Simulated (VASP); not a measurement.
# LiPt2 (Fd-3m) in VASP: notebook, part 2 of 2

VASP 6.6.1.

### 4 Single point, r2SCAN (15.74 Å³/atom)

This run uses another cell than the first one, of 15.74 Å³/atom.

The input, POSCAR:

```
LiPt2
1.0
    0.0000000000      3.6145690600      3.6145690600
    3.6145690600      0.0000000000      3.6145690600
    3.6145690600      3.6145690600      0.0000000000
Li Pt
2 4
Direct
    0.5000000000      0.5000000000      0.5000000000
    0.7500000000      0.7500000000      0.7500000000
    0.1250000000      0.1250000000      0.1250000000
    0.6250000000      0.1250000000      0.1250000000
    0.1250000000      0.1250000000      0.6250000000
    0.1250000000      0.6250000000      0.1250000000
```

The input, INCAR.step1:

```
PREC     = Accurate       # precision mode
ENCUT    = 520            # plane-wave cutoff, eV
ISMEAR   = 0              # smearing method
SIGMA    = 0.1            # smearing width, eV
LREAL    = F              # projectors in reciprocal space
LASPH    = T              # aspherical terms in the spheres
NELM     = 100            # most SCF steps
NBANDS   = 32             # bands
GGA      = PE             # functional
ALGO     = Normal         # electronic algorithm
EDIFF    = 1E-4           # SCF threshold, eV
LWAVE    = T              # write WAVECAR
LCHARG   = F              # write CHGCAR
```

The input, INCAR.step2:

```
PREC     = Accurate       # precision mode
ENCUT    = 520            # plane-wave cutoff, eV
EDIFF    = 1E-6           # SCF threshold, eV
ISMEAR   = 0              # smearing method
SIGMA    = 0.1            # smearing width, eV
LREAL    = F              # projectors in reciprocal space
LASPH    = T              # aspherical terms in the spheres
NELM     = 100            # most SCF steps
ALGO     = Normal         # electronic algorithm
ISIF     = 2              # what is computed and relaxed
LWAVE    = F              # write WAVECAR
LCHARG   = F              # write CHGCAR
METAGGA  = R2SCAN         # meta-GGA
LMIXTAU  = T            
NBANDS   = 32             # bands
ISTART   = 1
```

The input, KPOINTS:

```
Automatic mesh
0
Gamma
  8 8 8
```

Potentials or basis: VASP PAW PBE potentials, release 64 (Li_sv, Pt).

Run with:

```sh
$ cat potpaw_PBE.64/Li_sv/POTCAR potpaw_PBE.64/Pt/POTCAR > POTCAR
$ cp INCAR.step1 INCAR
$ mpirun -np 1 vasp_std > vasp.out
$ cp INCAR.step2 INCAR
$ mpirun -np 1 vasp_std > vasp.out
```

OUTCAR:

```text
PREC = Accurate
   ENCUT = 520
   EDIFF = 1E-6
   ISMEAR = 0
   LREAL = F
   LASPH = T
   NELM = 100
   ISIF = 2
   METAGGA = R2SCAN
   ISTART = 1

 ion  position               nearest neighbor table
   1  0.500  0.500  0.500-   4 3.00   5 3.00   6 3.00   4 3.00   6 3.00   3 3.00   3 3.00   3 3.00
                             4 3.00   5 3.00   6 3.00   5 3.00
   2  0.750  0.750  0.750-   4 3.00   5 3.00   6 3.00   3 3.00   4 3.00   6 3.00   3 3.00   3 3.00
                             5 3.00   4 3.00   5 3.00   6 3.00
   3  0.125  0.125  0.125-   4 2.56   5 2.56   6 2.56   5 2.56   6 2.56   4 2.56   1 3.00   2 3.00
                             1 3.00   2 3.00   1 3.00   2 3.00
   4  0.625  0.125  0.125-   3 2.56   5 2.56   6 2.56   3 2.56   5 2.56   6 2.56   1 3.00   2 3.00
                             1 3.00   2 3.00   2 3.00   1 3.00
   5  0.125  0.125  0.625-   3 2.56   3 2.56   4 2.56   6 2.56   6 2.56   4 2.56   1 3.00   2 3.00
                             1 3.00   2 3.00   1 3.00   2 3.00
   6  0.125  0.625  0.125-   3 2.56   5 2.56   3 2.56   4 2.56   5 2.56   4 2.56   1 3.00   2 3.00
                             1 3.00   2 3.00   1 3.00   2 3.00

  LATTYP: Found a face centered cubic cell.
 ALAT       =     7.2291381200

  Lattice vectors:

 A1 = (   0.0000000000,   3.6145690600,   3.6145690600)
 A2 = (   3.6145690600,   0.0000000000,   3.6145690600)
 A3 = (   3.6145690600,   3.6145690600,   0.0000000000)

Analysis of symmetry for initial positions (statically):
=====================================================================
 Subroutine PRICEL returns:
 Original cell was already a primitive cell.

 Routine SETGRP: Setting up the symmetry group for a
 face centered cubic supercell.

 Subroutine GETGRP returns: Found 48 space group operations
 (whereof 24 operations were pure point group operations)
 out of a pool of 48 trial point group operations.

The static configuration has the point symmetry T_d .
 The point group associated with its full space group is O_h .

Analysis of symmetry for dynamics (positions and initial velocities):
=====================================================================
 Subroutine PRICEL returns:
 Original cell was already a primitive cell.

 Routine SETGRP: Setting up the symmetry group for a
 face centered cubic supercell.

 Subroutine GETGRP returns: Found 48 space group operations
 (whereof 24 operations were pure point group operations)
 out of a pool of 48 trial point group operations.

The dynamic configuration has the point symmetry T_d .
 The point group associated with its full space group is O_h .

 Subroutine INISYM returns: Found 48 space group operations
 (whereof 24 operations are pure point group operations),
 and found     1 'primitive' translations

----------------------------------------------------------------------------------------

                                     Primitive cell

  volume of cell :      94.4495

  direct lattice vectors                    reciprocal lattice vectors
     0.000000000  3.614569060  3.614569060    -0.138329076  0.138329076  0.138329076
     3.614569060  0.000000000  3.614569060     0.138329076 -0.138329076  0.138329076
     3.614569060  3.614569060  0.000000000     0.138329076  0.138329076 -0.138329076

  length of vectors
     5.111772587  5.111772587  5.111772587     0.239592989  0.239592989  0.239592989

  position of ions in fractional coordinates (direct lattice)
     0.500000000  0.500000000  0.500000000
     0.750000000  0.750000000  0.750000000
     0.125000000  0.125000000  0.125000000
[... 66 lines left out ...]
   k-points           NKPTS =     29   k-points in BZ     NKDIM =     29   number of bands    NBANDS=     32
   number of dos      NEDOS =    301   number of ions     NIONS =      6
   total plane-waves  NPLWV =  64000
   dimension x,y,z NGX =    40 NGY =   40 NGZ =   40
   dimension x,y,z NGXF=    80 NGYF=   80 NGZF=   80
   ions per type =               2   4
   NGX,Y,Z   is equivalent  to a cutoff of  13.01, 13.01, 13.01 a.u.
   NGXF,Y,Z  is equivalent  to a cutoff of  26.02, 26.02, 26.02 a.u.
 SYSTEM =  unknown system
   PREC   = accura    normal or accurate (medium, high low for compatibility)
   ISTART =      1    job   : 0-new  1-cont  2-samecut
   ICHARG =      0    charge: 1-file 2-atom 10-const
   ISPIN  =      1    spin polarized calculation?
   LNONCOLLINEAR =      F non collinear calculations
   LSORBIT =      F    spin-orbit coupling
   LASPH  =      T    aspherical Exc in radial PAW
   ENCUT  =  520.0 eV  38.22 Ry    6.18 a.u.   9.50  9.50  9.50*2*pi/ulx,y,z
   NELM   =    100;   NELMIN=  2; NELMDL=  0     # of ELM steps
   EDIFF  = 0.1E-05   stopping-criterion for ELM
   LREAL  =      F    real-space projection
   EDIFFG = 0.1E-04   stopping-criterion for IOM
   NSW    =      0    number of steps for IOM
   IBRION =     -1    ionic relax: 0-MD 1-quasi-New 2-CG
   NFREE  =      0    steps in history (QN), initial steepest desc. (CG)
   ISIF   =      2    stress and relaxation
   ISYM   =      2    0-nonsym 1-usesym 2-fastsym
   POTIM  = 0.5000    time-step for ionic-motion
   TEBEG  =    0.0;   TEEND  =   0.0 temperature during run
   PSTRESS=    0.0 pullay stress
   NELECT =      46.0000    total number of electrons
   NUPDOWN=      -1.0000    fix difference up-down
   EMIN   =  10.00;   EMAX   =-10.00  energy-range for DOS
   EFERMI =   0.00;   METHOD = LEGACY
   ISMEAR =     0;   SIGMA  =   0.10  broadening in eV -4-tet -1-fermi 0-gaus
   EFERMI_NEDOS =   21; number of points for ismear=-14 and -15
   IALGO  =     38    algorithm
   IMIX   =      4    mixing-type and parameters
     AMIX     =   0.40;   BMIX     =  1.00
     AMIX_MAG =   1.60;   BMIX_MAG =  1.00
  volume/ion in A,a.u.               =      15.74       106.23
  Fermi-wavevector in a.u.,A,eV,Ry     =   1.288035  2.434033 22.572522  1.659034
  Thomas-Fermi vector in A             =   2.420013
   LORBIT       =      0    0 simple, 1 ext, 2 COOP (PROOUT), +10 PAW based schemes
   METAGGA = R2SCAN    functional components
   LHFCALC =     F    Hartree Fock is set to
   AEXX    =    0.0000 exact exchange contribution
   IVDW    =     0    specifies the selected vdW correction
   LEPSILON=     F    determine dielectric tensor
   LRPA    =     F    only Hartree local field effects (RPA)
 non-spin polarized calculation
 Gauss-broadening in eV      SIGMA  =   0.10
  energy-cutoff  :      520.00
  volume of cell :       94.45
 maximum number of plane-waves:      2637
 NGX is ok and might be reduce to    40
   NGX = 19   NGY = 19   NGZ = 19

 number of electron      45.9999995 magnetization

 Free energy of the ion-electron system (eV)
  ---------------------------------------------------
  ext. energy  EPLUGINS =         0.00000000
  ---------------------------------------------------
  free energy    TOTEN  =      -213.43692002 eV

  energy without entropy =     -213.42161299  energy(sigma->0) =     -213.42926651

 E-fermi :   6.8752     XC(G=0): -12.1061

 val. band max:        6.8603562023   @ k =  -0.2500   0.1250   0.0000
 cond. band min:       6.8876089933   @ k =   0.5000   0.3750   0.1250
 fundamental gap:      0.0272527910
 Fermi energy:         6.8752358599

 k-point     1 :       0.0000    0.0000    0.0000
  band No.  band energies     occupation
      1     -40.4184      2.00000
      2     -40.4100      2.00000
      3      -3.1154      2.00000
      4       0.2336      2.00000
      5       0.2336      2.00000
      6       0.2336      2.00000
[... 829 lines left out ...]
     31      15.4216      0.00000
     32      16.5669      0.00000

 [... further k-points ...]

------------------------ aborting loop because EDIFF is reached ----------------------------------------

  FORCE on cell =-STRESS in cart. coord.  units (eV):
  Direction    XX          YY          ZZ          XY          YZ          ZX
  --------------------------------------------------------------------------------------
  -------------------------------------------------------------------------------------
  Total        6.5062997      6.5062997      6.5062997      0.0000000      0.0000000      0.0000000
  in kB      110.3684822    110.3684822    110.3684822      0.0000000      0.0000000      0.0000000
  external PRESSURE =     110.3684822 kB  Pullay stress =       0.0000000 kB

 VOLUME and BASIS-vectors are now :
 -----------------------------------------------------------------------------
  energy-cutoff  :      520.00
  volume of cell :       94.45
      direct lattice vectors                 reciprocal lattice vectors
     0.000000000  3.614569060  3.614569060    -0.138329076  0.138329076  0.138329076
     3.614569060  0.000000000  3.614569060     0.138329076 -0.138329076  0.138329076
     3.614569060  3.614569060  0.000000000     0.138329076  0.138329076 -0.138329076

 POSITION                                       TOTAL-FORCE (eV/Angst)
 -----------------------------------------------------------------------------------
      3.61457      3.61457      3.61457        -0.000000     -0.000000     -0.000000
      5.42185      5.42185      5.42185         0.000000      0.000000      0.000000
      0.90364      0.90364      0.90364        -0.000000      0.000000      0.000000
      0.90364      2.71093      2.71093        -0.000000      0.000000      0.000000
      2.71093      2.71093      0.90364        -0.000000      0.000000      0.000000
      2.71093      0.90364      2.71093        -0.000000      0.000000      0.000000
 -----------------------------------------------------------------------------------
    total drift:                                0.000000     -0.000000      0.000000

  FREE ENERGIE OF THE ION-ELECTRON SYSTEM (eV)
  ---------------------------------------------------
  free  energy   TOTEN  =      -213.4369200243 eV

  energy  without entropy=     -213.4216129874  energy(sigma->0) =     -213.42926651
```

It took 7.2 min on 1 thread of Intel Xeon Platinum 8259CL at 2.50GHz (Skylake/Cascade Lake), shared host; peak memory 0.29 GiB.

What came out:

* Free energy: -213.4369 eV
* Band gap on the k mesh: zero (bands 23 and 24 overlap by 2.75 eV)

Caveat: the cutoff is under 1.25 times the usual one of these potentials, so pressure, stress and relaxed cells hold a basis-set (Pulay) error; the PAW data sets were made with another functional, which shifts forces and pressure a little; spin-orbit coupling is left out, which moves the levels of the heavy elements.

### 5 Single point, r2SCAN (16.24 Å³/atom)

This run uses another cell than the first one, of 16.24 Å³/atom.

POSCAR: that of step 4 with these lines changed.

```diff
@@ -2,5 +2,5 @@
 1.0
-    0.0000000000      3.6145690600      3.6145690600
-    3.6145690600      0.0000000000      3.6145690600
-    3.6145690600      3.6145690600      0.0000000000
+    0.0000000000      3.6526199516      3.6526199516
+    3.6526199516      0.0000000000      3.6526199516
+    3.6526199516      3.6526199516      0.0000000000
 Li Pt
```

The input, INCAR.step1:

```
PREC = Accurate ; ENCUT = 520
ISMEAR = 0 ; SIGMA = 0.1
LREAL = False ; LASPH = True
NELM = 100 ; NBANDS = 32
GGA = PE ; ALGO = Normal
EDIFF = 1E-4 ; LWAVE = True
LCHARG = False
```

The input, INCAR.step2:

```
PREC = Accurate ; ENCUT = 520
EDIFF = 1E-6 ; ISMEAR = 0
SIGMA = 0.1 ; LREAL = False
LASPH = True ; NELM = 100
ALGO = Normal ; ISIF = 2
LWAVE = False ; LCHARG = False
METAGGA = R2SCAN ; LMIXTAU = True
NBANDS = 32 ; ISTART = 1
```

KPOINTS is that of step 4.

Run with:

```sh
$ cat potpaw_PBE.64/Li_sv/POTCAR potpaw_PBE.64/Pt/POTCAR > POTCAR
$ cp INCAR.step1 INCAR
$ mpirun -np 1 vasp_std > vasp.out
$ cp INCAR.step2 INCAR
$ mpirun -np 1 vasp_std > vasp.out
```

It took 7.5 min on 1 thread of Intel Xeon Platinum 8259CL at 2.50GHz (Skylake/Cascade Lake), shared host; peak memory 0.29 GiB.

The run converged. Its results:

* Free energy: -213.5880 eV
* Band gap on the k mesh: zero (bands 23 and 24 overlap by 2.61 eV)

Levels at points of the mesh, in eV from the Fermi level:
| k point | band 20 | band 21 | band 22 | band 23 | band 24 | band 25 | band 26 | band 27 |
| --- | --- | --- | --- | --- | --- | --- | --- | --- |
| (0.00, 0.00, 0.00) | -0.72 | 1.63 | 1.81 | 1.81 | 1.81 | 1.99 | 1.99 | 1.99 |
| (0.50, 0.00, 0.00) | -1.09 | -1.03 | -0.75 | -0.75 | 1.81 | 2.41 | 3.09 | 3.09 |
| (0.50, 0.50, 0.00) | -2.32 | -1.07 | -1.07 | -0.80 | -0.80 | 2.89 | 2.89 | 3.25 |

Caveat: the cutoff is under 1.25 times the usual one of these potentials, so pressure, stress and relaxed cells hold a basis-set (Pulay) error; the PAW data sets were made with another functional, which shifts forces and pressure a little; spin-orbit coupling is left out, which moves the levels of the heavy elements.

### 6 Overview

| cell | gap on the mesh (eV) |
| --- | --- |
| a = 5.001 Å, angles 60.0°, 6 atoms | none |
| a = 5.057 Å, angles 60.0°, 6 atoms | none |
| a = 5.112 Å, angles 60.0°, 6 atoms | none |
| a = 5.166 Å, angles 60.0°, 6 atoms | none |

Alike in all rows: task single point; level r2SCAN; potentials or basis VASP PAW PBE potentials, release 64 (Li_sv, Pt); no spin polarisation; k mesh 8 × 8 × 8; cutoff (eV) 520; smearing gaussian 0.1 eV.

Caveats: the cutoff is under 1.25 times the usual one of these potentials, so pressure, stress and relaxed cells hold a basis-set (Pulay) error; the PAW data sets were made with another functional, which shifts forces and pressure a little; spin-orbit coupling is left out, which moves the levels of the heavy elements.

Total energies depend on the potentials used, so only differences within one code and one set of settings carry meaning.

The gap in the log of VASP goes by the Fermi energy; the results here count the filled bands.